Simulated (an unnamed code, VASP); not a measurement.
# Cross-check of LiBH4 between VASP and the unnamed code, part 3 of 3

Aim: how closely do two programs agree when they are given the same cell, functional and k mesh?  The structure shown is the end of the unnamed-code relaxation below.

VASP 6.6.1 and the unnamed code.

So far. Step 3 (VASP: single point, PBEsol with D3(BJ)): The run ends at a pressure of -0.03 GPa, with forces up to 0.0092 eV/Å.

## (7) VASP: single point, r2SCAN

Level of this step: r2SCAN; plane waves and PAW (Li_sv, B, H) (VASP).

The same cell, functional and mesh now go to VASP, with its own data sets and cutoff.

File INCAR:

```
SYSTEM = LiBH4
PREC = Accurate
ENCUT = 650
EDIFF = 1E-06
NELM = 100
ISMEAR = 0
SIGMA = 0.01
LREAL = Auto
ALGO = Normal
METAGGA = R2SCAN
LASPH = .TRUE.
NBANDS = 44
LORBIT = 11
LWAVE = .FALSE.
LCHARG = .FALSE.
KPAR = 2
NCORE = 2
ISIF = 2
```

File POSCAR:

```
LiBH4
1.0
    8.6907857387      0.0000000000      0.0000000000
    0.0000000000      4.3571295117      0.0000000000
    0.0000000000      0.0000000000      5.4507421090
Li B H
4 4 16
Direct
    0.8577500801      0.7500000000      0.9251413004
    0.3577500801      0.7500000000      0.5748586996
    0.1422499199      0.2500000000      0.0748586996
    0.6422499199      0.2500000000      0.4251413004
    0.3707931600      0.2500000000      0.3315964554
    0.8707931600      0.2500000000      0.1684035446
    0.6292068400      0.7500000000      0.6684035446
    0.1292068400      0.7500000000      0.8315964554
    0.2920348372      0.4778026904      0.2973409253
    0.7920348372      0.0221973096      0.2026590747
    0.7079651628      0.9778026904      0.7026590747
    0.2079651628      0.5221973096      0.7973409253
    0.7079651628      0.5221973096      0.7026590747
    0.2079651628      0.9778026904      0.7973409253
    0.2920348372      0.0221973096      0.2973409253
    0.7920348372      0.4778026904      0.2026590747
    0.4768943252      0.2500000000      0.1861409714
    0.9768943252      0.2500000000      0.3138590286
    0.5231056748      0.7500000000      0.8138590286
    0.0231056748      0.7500000000      0.6861409714
    0.4144800044      0.2500000000      0.5447713241
    0.9144800044      0.2500000000      0.9552286759
    0.5855199956      0.7500000000      0.4552286759
    0.0855199956      0.7500000000      0.0447713241
```

File KPOINTS:

```
Automatic mesh
0
Gamma
2 4 3
0 0 0
```

The projector-augmented-wave data sets are Li_sv, B and H (PBE family, release 64).

The run is started by

```
$ mpirun -np 4 vasp_std
```

Numbers of over 12 decimals in the logs are rounded to 6 here.

Output:

```text
[banner, memory and clock lines left out]
running    4 mpi-ranks, on    1 nodes
[...]
[... a notice as in an earlier step ...]

 LDA part: xc-table for (None), standard interpolation
 POSCAR, INCAR and KPOINTS ok, starting setup
[...]
entering main loop
       N       E                     dE             d eps       ncg     rms          rms(c)
DAV:   1     0.162082804313E+03    0.16208E+03   -0.17882E+04  1056   0.100E+03
DAV:   2    -0.876724790335E+02   -0.24976E+03   -0.23443E+03  1164   0.239E+02
DAV:   3    -0.115238692624E+03   -0.27566E+02   -0.27286E+02  1592   0.622E+01
DAV:   4    -0.118032504609E+03   -0.27938E+01   -0.27544E+01  1736   0.180E+01
[...]
DAV:  17    -0.103356183363E+03    0.23395E-05   -0.46409E-08   616   0.136E-03    0.186E-04
DAV:  18    -0.103356182303E+03    0.10601E-05   -0.21374E-08   600   0.898E-04    0.120E-04
DAV:  19    -0.103356181984E+03    0.31944E-06   -0.97358E-09   600   0.563E-04
   1 F= -.10335618E+03 E0= -.10335618E+03  d E =-.182993E-46
```

OUTCAR, selected parts (step 7):

```text
  Total       -0.2453149     -0.1898037     -0.2255867      0.0000000      0.0000000      0.0000000
  in kB       -1.9042298     -1.4733306     -1.7510919      0.0000000      0.0000000      0.0000000
  external PRESSURE =      -1.7095508 kB  Pullay stress =       0.0000000 kB

 POSITION                                       TOTAL-FORCE (eV/Angst)
 -----------------------------------------------------------------------------------
      7.45452      3.26785      5.04271         0.008915     -0.000000      0.014617
      3.10913      3.26785      3.13341         0.008915     -0.000000     -0.014617
      1.23626      1.08928      0.40804        -0.008915     -0.000000     -0.014617
      5.58166      1.08928      2.31734        -0.008915     -0.000000      0.014617
      3.22248      1.08928      1.80745         0.002607     -0.000000      0.003224
      7.56788      1.08928      0.91792         0.002607     -0.000000     -0.003224
      5.46830      3.26785      3.64330        -0.002607     -0.000000     -0.003224
      1.12291      3.26785      4.53282        -0.002607     -0.000000      0.003224
      2.53801      2.08185      1.62073        -0.013175      0.016004     -0.000810
      6.88341      0.09672      1.10464        -0.013175     -0.016004      0.000810
      6.15277      4.26041      3.83001         0.013175      0.016004      0.000810
      1.80738      2.27528      4.34610         0.013175     -0.016004     -0.000810
      6.15277      2.27528      3.83001         0.013175     -0.016004      0.000810
      1.80738      4.26041      4.34610         0.013175      0.016004     -0.000810
[...]
-----------------------------------------------------------------------------------
    total drift:                                0.000000      0.000000     -0.000000

  FREE ENERGIE OF THE ION-ELECTRON SYSTEM (eV)
  ---------------------------------------------------
  free  energy   TOTEN  =      -103.3561819836 eV

  energy  without entropy=     -103.3561819836  energy(sigma->0) =     -103.35618198

[... 1 part as in an earlier step ...]

[... 2 further parts left out ...]
[key lines of the parts left out:]
E-fermi :  -3.6253
```

The run ends at a pressure of -0.17 GPa, with forces up to 0.021 eV/Å.

## (8) Side by side

What differs besides the data sets and the points named for the pairs above, as far as they apply: VASP keeps PBE cores, the unnamed code makes them for the functional; the cutoff is 500 eV in the unnamed code and 650 eV in VASP (PREC = Accurate, projectors in real space). Total energies have different zeros and are not compared.

Compared:

```csv
quantity,unnamed code,VASP,difference
pressure (GPa),-0.02,-0.17,+0.15
gap on the k mesh (eV),6.659,6.648,+0.011
```

At this near-relaxed geometry the largest component of a force difference is 18 meV/Å.

## (9) What moves the difference

How far does this hang on the set-up? Further runs change one program's set-up at a time, as the table lists.

```csv
run,difference in gap on the k mesh (eV)
as above,0.011
"VASP with the data sets Li_sv_GW, B_GW and H_GW and a cutoff of 700 eV",-0.0064
"VASP with the data sets Li_sv, B_h and H_h and a cutoff of 1120 eV",0.011
```

## (10) Results

```yaml
difference_in_gap_on_the_k_mesh_single_point_pbesol_with_d3_bj: 6.8e-4 eV
difference_in_gap_on_the_k_mesh_single_point_r2scan: 0.011 eV
r_m_s_force_difference_single_point_r2scan: 10 meV/Å
```

In words: The r.m.s. force difference is 10 meV/Å (single point, r2SCAN), within the 12 meV/Å picked in this series as the mark of a large difference. For single point, PBEsol with D3(BJ): VASP with the data sets Li_sv, B_h and H_h and a cutoff of 1120 eV turns the difference in gap on the k mesh from 6.8e-4 to -8.2e-4 eV, so VASP's own sets bracket the unnamed code's value. For single point, r2SCAN: VASP with the data sets Li_sv_GW, B_GW and H_GW and a cutoff of 700 eV turns the difference in gap on the k mesh from 0.011 to -0.0064 eV, so VASP's own sets bracket the unnamed code's value. How closely two codes agree says nothing of how well the functional describes the real material.

[Lines on the potential files, build, host, timing and source positions are cut from VASP's logs without a mark.]

[Logs are printed without paths, hosts, clocks, repeated set-up lines and the standing remarks that a program may print on its own settings, such as how far it seeks lower states.]

[Hosts, paths, dates, database ids (printed as entryN), source tags and the programs' standing remarks are cut or masked in the printed files.]
